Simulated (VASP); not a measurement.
# EuZn (Pm-3m) in VASP: single point with LDA+U

Aim: the single point of EuZn with LDA+U.

All numbers are computed with VASP 6.6.1; they aren't measurements. Logs are shortened: lines on timing, memory, paths and dates and some standing lists are left out, and cuts for length are marked.

## (1) The cell of the first run

Symmetry: Pm-3m, No. 221, cubic system. Conventional cell: a = 3.808 Å, b = 3.808 Å, c = 3.808 Å, α = 90.00°, β = 90.00°, γ = 90.00°. Eu (site symmetry m-3m) has 8 Zn at 3.30 Å and 6 Eu at 3.81 Å within 4.3 Å. Within 4.3 Å of Zn (site symmetry m-3m) lie 8 Eu at 3.30 Å and 6 Zn at 3.81 Å.

## (2) Single point, LDA+U, collinear spin, ferromagnetic start

POSCAR

```
EuZn
1.0
    3.8080000000      0.0000000000      0.0000000000
    0.0000000000      3.8080000000      0.0000000000
    0.0000000000      0.0000000000      3.8080000000
Eu Zn
1 1
Direct
    0.0000000000      0.0000000000      0.0000000000
    0.5000000000      0.5000000000      0.5000000000
```

INCAR.step1

```
SYSTEM = EuZn
PREC = Accurate
ENCUT = 520
EDIFF = 1E-6
ISMEAR = -1
SIGMA = 0.08
LREAL = .False.
LASPH = .True.
NELM = 150
ALGO = Normal
ISIF = 2
LWAVE = .False.
LCHARG = .True.
ISPIN = 2
MAGMOM = 7 0
LMAXMIX = 6
LDAU = .True.
LDAUTYPE = 2
LDAUL = 3 -1
LDAUU = 6 0
LDAUJ = 0 0
LDAUPRINT = 1
GGA = CA
NBANDS = 26
```

KPOINTS.step1

```
Automatic mesh
0
Gamma
  9 9 9
  0 0 0
```

INCAR.step2

```
SYSTEM = EuZn
PREC = Accurate
ENCUT = 520
EDIFF = 1E-6
ISMEAR = -5
SIGMA = 0.08
LREAL = .False.
LASPH = .True.
NELM = 150
ALGO = Normal
ISIF = 2
LWAVE = .False.
LCHARG = .False.
ISPIN = 2
MAGMOM = 7 0
LORBIT = 11
LMAXMIX = 6
LDAU = .True.
LDAUTYPE = 2
LDAUL = 3 -1
LDAUU = 6 0
LDAUJ = 0 0
LDAUPRINT = 1
GGA = CA
NEDOS = 1001
ICHARG = 11
```

KPOINTS.step2

```
Automatic mesh
0
Gamma
  14 14 14
  0 0 0
```

Potentials or basis: VASP PAW PBE potentials, release 64 (Eu, Zn).

Started as:

```console
$ cat potpaw_PBE.64/Eu/POTCAR potpaw_PBE.64/Zn/POTCAR > POTCAR
$ cp INCAR.step1 INCAR
$ cp KPOINTS.step1 KPOINTS
$ mpirun -np 1 vasp_std > vasp.out
$ cp INCAR.step2 INCAR
$ cp KPOINTS.step2 KPOINTS
$ mpirun -np 1 vasp_std > vasp.out
```

OUTCAR:

```text
SYSTEM = EuZn
   PREC = Accurate
   ENCUT = 520
   EDIFF = 1E-6
   ISMEAR = -5
   LREAL = .False.
   LASPH = .True.
   NELM = 150
   ISIF = 2
   ISPIN = 2
   LORBIT = 11
   GGA = CA
   ICHARG = 11

 ion  position               nearest neighbor table
   1  0.000  0.000  0.000-   2 3.30   2 3.30   2 3.30   2 3.30   2 3.30   2 3.30   2 3.30   2 3.30

   2  0.500  0.500  0.500-   1 3.30   1 3.30   1 3.30   1 3.30   1 3.30   1 3.30   1 3.30   1 3.30

  LATTYP: Found a simple cubic cell.
 ALAT       =     3.8080000000

  Lattice vectors:

 A1 = (   3.8080000000,   0.0000000000,   0.0000000000)
 A2 = (   0.0000000000,   3.8080000000,   0.0000000000)
 A3 = (   0.0000000000,   0.0000000000,   3.8080000000)

Analysis of symmetry for initial positions (statically):
=====================================================================
 Subroutine PRICEL returns:
 Original cell was already a primitive cell.

 Routine SETGRP: Setting up the symmetry group for a
 simple cubic supercell.

 Subroutine GETGRP returns: Found 48 space group operations
 (whereof 48 operations were pure point group operations)
 out of a pool of 48 trial point group operations.

The static configuration has the point symmetry O_h .

Analysis of symmetry for dynamics (positions and initial velocities):
=====================================================================
 Subroutine PRICEL returns:
 Original cell was already a primitive cell.

 Routine SETGRP: Setting up the symmetry group for a
 simple cubic supercell.

 Subroutine GETGRP returns: Found 48 space group operations
 (whereof 48 operations were pure point group operations)
 out of a pool of 48 trial point group operations.

The dynamic configuration has the point symmetry O_h .

Analysis of structural, dynamic, and magnetic symmetry:
=====================================================================
 Subroutine PRICEL returns:
 Original cell was already a primitive cell.

 Routine SETGRP: Setting up the symmetry group for a
 simple cubic supercell.

 Subroutine GETGRP returns: Found 48 space group operations
 (whereof 48 operations were pure point group operations)
 out of a pool of 48 trial point group operations.

The overall configuration has the point symmetry O_h .

 Subroutine INISYM returns: Found 48 space group operations
 (whereof 48 operations are pure point group operations),
 and found     1 'primitive' translations

----------------------------------------------------------------------------------------

                                     Primitive cell

  volume of cell :      55.2193

  direct lattice vectors                    reciprocal lattice vectors
     3.808000000  0.000000000  0.000000000     0.262605042  0.000000000  0.000000000
     0.000000000  3.808000000  0.000000000     0.000000000  0.262605042  0.000000000
     0.000000000  0.000000000  3.808000000     0.000000000  0.000000000  0.262605042

  length of vectors
     3.808000000  3.808000000  3.808000000     0.262605042  0.262605042  0.262605042

  position of ions in fractional coordinates (direct lattice)
     0.000000000  0.000000000  0.000000000
     0.500000000  0.500000000  0.500000000

  ion indices of the primitive-cell ions
   primitive index   ion index
                 1           1
                 2           2

[... 76 lines left out ...]
   NSW    =      0    number of steps for IOM
   IBRION =     -1    ionic relax: 0-MD 1-quasi-New 2-CG
   NFREE  =      0    steps in history (QN), initial steepest desc. (CG)
   ISIF   =      2    stress and relaxation
   ISYM   =      2    0-nonsym 1-usesym 2-fastsym
   POTIM  = 0.5000    time-step for ionic-motion
   TEBEG  =    0.0;   TEEND  =   0.0 temperature during run
   PSTRESS=    0.0 pullay stress
   NELECT =      29.0000    total number of electrons
   NUPDOWN=      -1.0000    fix difference up-down
   EMIN   =  10.00;   EMAX   =-10.00  energy-range for DOS
   EFERMI =   0.00;   METHOD = LEGACY
   ISMEAR =    -5;   SIGMA  =   0.08  broadening in eV -4-tet -1-fermi 0-gaus
   EFERMI_NEDOS =   21; number of points for ismear=-14 and -15
   IALGO  =     38    algorithm
   IMIX   =      4    mixing-type and parameters
     AMIX     =   0.40;   BMIX     =  1.00
     AMIX_MAG =   1.60;   BMIX_MAG =  1.00
  volume/ion in A,a.u.               =      27.61       186.32
  Fermi-wavevector in a.u.,A,eV,Ry     =   1.320821  2.495989 23.736282  1.744568
  Thomas-Fermi vector in A             =   2.450619
   LORBIT       =     11    0 simple, 1 ext, 2 COOP (PROOUT), +10 PAW based schemes
 LDA+U is selected, type is set to LDAUTYPE =  2
   angular momentum for each species LDAUL =     3   -1
   U (eV)           for each species LDAUU =   6.0  0.0
   J (eV)           for each species LDAUJ =   0.0  0.0
   GGA     = CA    functional components
   LHFCALC =     F    Hartree Fock is set to
   AEXX    =    0.0000 exact exchange contribution
   IVDW    =     0    specifies the selected vdW correction
   LEPSILON=     F    determine dielectric tensor
   LRPA    =     F    only Hartree local field effects (RPA)
 spin polarized calculation
 Fermi weights with tetrahedron method with Bloechl corrections
  energy-cutoff  :      520.00
  volume of cell :       55.22
 maximum number of plane-waves:      1503

atom =   1  type =  1  l = 3

 onsite density matrix

spin component  1

  0.9730  0.0000  0.0002 -0.0000  0.0000 -0.0000 -0.0000
  0.0000  0.9663  0.0000 -0.0000 -0.0000 -0.0000 -0.0000
  0.0002  0.0000  0.9729  0.0000 -0.0000 -0.0000  0.0000
 -0.0000 -0.0000  0.0000  0.9731  0.0000 -0.0000  0.0000
  0.0000 -0.0000 -0.0000  0.0000  0.9729  0.0000 -0.0002
 -0.0000 -0.0000 -0.0000 -0.0000  0.0000  0.9727 -0.0000
 -0.0000 -0.0000  0.0000  0.0000 -0.0002 -0.0000  0.9730

spin component  2

  0.0004 -0.0000 -0.0001  0.0000 -0.0000  0.0000  0.0000
 -0.0000  0.0008  0.0000  0.0000  0.0000  0.0000  0.0000
 -0.0001  0.0000  0.0004 -0.0000  0.0000  0.0000  0.0000
  0.0000  0.0000 -0.0000  0.0003 -0.0000 -0.0000 -0.0000
 -0.0000  0.0000  0.0000 -0.0000  0.0004 -0.0000  0.0001
  0.0000  0.0000  0.0000 -0.0000 -0.0000  0.0005  0.0000
  0.0000  0.0000  0.0000 -0.0000  0.0001  0.0000  0.0004

 occupancies and eigenvectors

  o =  0.0003  v =  0.0000  0.0000  0.0000  0.0000  0.0000  0.0000  0.0000  0.7906  0.0000  0.6124 -0.0000  0.0001 -0.0000 -0.0001      0.0000  0.0000  0.0000  0.0000  0.0000  0.0000  0.0000  0.0000  0.0000  0.0000  0.0000  0.0000  0.0000  0.0000
  o =  0.0003  v =  0.0000  0.0000  0.0000  0.0000  0.0000  0.0000  0.0000 -0.0001 -0.0000 -0.0001 -0.0000  0.6124  0.0000 -0.7906      0.0000  0.0000  0.0000  0.0000  0.0000  0.0000  0.0000  0.0000  0.0000  0.0000  0.0000  0.0000  0.0000  0.0000
  o =  0.0003  v =  0.0000  0.0000  0.0000  0.0000  0.0000  0.0000  0.0000  0.0000 -0.0000  0.0000  1.0000  0.0000  0.0000 -0.0000      0.0000  0.0000  0.0000  0.0000  0.0000  0.0000  0.0000  0.0000  0.0000  0.0000  0.0000  0.0000  0.0000  0.0000
  o =  0.0005  v =  0.0000  0.0000  0.0000  0.0000  0.0000  0.0000  0.0000 -0.0000 -0.0000  0.0000 -0.0000  0.0000  1.0000  0.0000      0.0000  0.0000  0.0000  0.0000  0.0000  0.0000  0.0000  0.0000  0.0000  0.0000  0.0000  0.0000  0.0000  0.0000
  o =  0.0005  v =  0.0000  0.0000  0.0000  0.0000  0.0000  0.0000  0.0000  0.6124  0.0000 -0.7906  0.0000  0.0020  0.0000  0.0015      0.0000  0.0000  0.0000  0.0000  0.0000  0.0000  0.0000  0.0000  0.0000  0.0000  0.0000  0.0000  0.0000  0.0000
  o =  0.0005  v =  0.0000  0.0000  0.0000  0.0000  0.0000  0.0000  0.0000  0.0015  0.0000 -0.0020  0.0000 -0.7906  0.0000 -0.6124      0.0000  0.0000  0.0000  0.0000  0.0000  0.0000  0.0000  0.0000  0.0000  0.0000  0.0000  0.0000  0.0000  0.0000
  o =  0.0008  v =  0.0000  0.0000  0.0000  0.0000  0.0000  0.0000  0.0000  0.0000 -1.0000 -0.0000 -0.0000 -0.0000 -0.0000 -0.0000      0.0000  0.0000  0.0000  0.0000  0.0000  0.0000  0.0000  0.0000  0.0000  0.0000  0.0000  0.0000  0.0000  0.0000
  o =  0.9663  v = -0.0000 -1.0000  0.0000 -0.0000 -0.0000 -0.0000 -0.0000  0.0000  0.0000  0.0000  0.0000  0.0000  0.0000  0.0000      0.0000  0.0000  0.0000  0.0000  0.0000  0.0000  0.0000  0.0000  0.0000  0.0000  0.0000  0.0000  0.0000  0.0000
  o =  0.9727  v =  0.0000  0.0000 -0.0000 -0.0000 -0.0000 -1.0000 -0.0000  0.0000  0.0000  0.0000  0.0000  0.0000  0.0000  0.0000      0.0000  0.0000  0.0000  0.0000  0.0000  0.0000  0.0000  0.0000  0.0000  0.0000  0.0000  0.0000  0.0000  0.0000
  o =  0.9727  v =  0.0003  0.0000 -0.0004  0.0000 -0.7906  0.0000 -0.6124  0.0000  0.0000  0.0000  0.0000  0.0000  0.0000  0.0000      0.0000  0.0000  0.0000  0.0000  0.0000  0.0000  0.0000  0.0000  0.0000  0.0000  0.0000  0.0000  0.0000  0.0000
  o =  0.9727  v =  0.6124 -0.0000 -0.7906  0.0000  0.0004  0.0000  0.0003  0.0000  0.0000  0.0000  0.0000  0.0000  0.0000  0.0000      0.0000  0.0000  0.0000  0.0000  0.0000  0.0000  0.0000  0.0000  0.0000  0.0000  0.0000  0.0000  0.0000  0.0000
  o =  0.9731  v = -0.0000 -0.0000 -0.0000  1.0000 -0.0000 -0.0000  0.0000  0.0000  0.0000  0.0000  0.0000  0.0000  0.0000  0.0000      0.0000  0.0000  0.0000  0.0000  0.0000  0.0000  0.0000  0.0000  0.0000  0.0000  0.0000  0.0000  0.0000  0.0000
  o =  0.9731  v = -0.0000 -0.0000 -0.0000  0.0000  0.6124  0.0000 -0.7906  0.0000  0.0000  0.0000  0.0000  0.0000  0.0000  0.0000      0.0000  0.0000  0.0000  0.0000  0.0000  0.0000  0.0000  0.0000  0.0000  0.0000  0.0000  0.0000  0.0000  0.0000
  o =  0.9731  v =  0.7906  0.0000  0.6124  0.0000  0.0000 -0.0000 -0.0000  0.0000  0.0000  0.0000  0.0000  0.0000  0.0000  0.0000      0.0000  0.0000  0.0000  0.0000  0.0000  0.0000  0.0000  0.0000  0.0000  0.0000  0.0000  0.0000  0.0000  0.0000

 number of electron      29.0000004 magnetization       7.1799334

 Free energy of the ion-electron system (eV)
  ---------------------------------------------------
  ext. energy  EPLUGINS =         0.00000000
  ---------------------------------------------------
  free energy    TOTEN  =       -12.88770003 eV

  energy without entropy =      -12.88770003  energy(sigma->0) =      -12.88770003

 E-fermi :   1.7995     XC(G=0): -10.0521

 val. band max:        1.8557503679   @ k =   0.2143   0.2143   0.0000
 cond. band min:       1.7103244366   @ k =   0.5000   0.5000   0.4286
 fundamental gap:     -0.1454259312
 Fermi energy:         1.7995328532

 spin component 1

 k-point     1 :       0.0000    0.0000    0.0000
  band No.  band energies     occupation
      1     -38.3397      1.00000
      2     -17.2887      1.00000
      3     -17.2887      1.00000
      4     -17.2887      1.00000
      5      -5.2953      1.00000
      6      -5.2953      1.00000
[... 1193 lines left out ...]
     21      10.3690      0.00000
     22      10.4873      0.00000

 [... further k-points ...]

------------------------ aborting loop because EDIFF is reached ----------------------------------------

  FORCE on cell =-STRESS in cart. coord.  units (eV):
  Direction    XX          YY          ZZ          XY          YZ          ZX
  --------------------------------------------------------------------------------------
  -------------------------------------------------------------------------------------
  Total       -1.1237588     -1.1237588     -1.1237588     -0.0000000      0.0000000      0.0000000
  in kB      -32.6056515    -32.6056515    -32.6056515     -0.0000000      0.0000000      0.0000000
  external PRESSURE =     -32.6056515 kB  Pullay stress =       0.0000000 kB

 VOLUME and BASIS-vectors are now :
 -----------------------------------------------------------------------------
  energy-cutoff  :      520.00
  volume of cell :       55.22
      direct lattice vectors                 reciprocal lattice vectors
     3.808000000  0.000000000  0.000000000     0.262605042  0.000000000  0.000000000
     0.000000000  3.808000000  0.000000000     0.000000000  0.262605042  0.000000000
     0.000000000  0.000000000  3.808000000     0.000000000  0.000000000  0.262605042

 POSITION                                       TOTAL-FORCE (eV/Angst)
 -----------------------------------------------------------------------------------
      0.00000      0.00000      0.00000         0.000000      0.000000      0.000000
      1.90400      1.90400      1.90400         0.000000      0.000000      0.000000
 -----------------------------------------------------------------------------------
    total drift:                               -0.000000      0.000000      0.000000

  FREE ENERGIE OF THE ION-ELECTRON SYSTEM (eV)
  ---------------------------------------------------
  free  energy   TOTEN  =       -12.8877000310 eV

  energy  without entropy=      -12.8877000310  energy(sigma->0) =      -12.88770003

 total charge

# of ion       s       p       d       f       tot
--------------------------------------------------
    1        2.057   5.688   0.275   6.800  14.821
    2        0.726   0.296   9.702   0.000  10.725
--------------------------------------------------
tot          2.784   5.984   9.978   6.800  25.545

 magnetization (x)

# of ion       s       p       d       f       tot
--------------------------------------------------
    1       -0.003  -0.083   0.060   6.793   6.767
    2       -0.014   0.020   0.001   0.000   0.006
--------------------------------------------------
tot         -0.017  -0.064   0.061   6.793   6.774
```

It took 6 min on 1 thread of Intel Xeon 8259CL, shared host; peak memory 0.36 GiB.

What came out:

| Item | Value |
| --- | --- |
| Net moment | 7.18 μB per cell |
| Site moments | Eu +6.77; Zn +0.01 μB |
| Valence electrons inside the program's atomic spheres | Eu 14.82; Zn 10.72 |

Eigenvalues of the final occupation matrices:
```
    site  spin  trace                         eigenvalues
site 1 f     1   6.80  0.97 0.97 0.97 0.97 0.97 0.97 0.97
site 1 f     2   0.00  0.00 0.00 0.00 0.00 0.00 0.00 0.00
```

Caveat: the PAW data sets were made with another functional, which shifts forces and pressure a little; spin-orbit coupling is left out, which moves the levels of the heavy elements; tetrahedron occupations give inexact forces and stress in metals. The state reached can hang on the start; a lower one may exist.
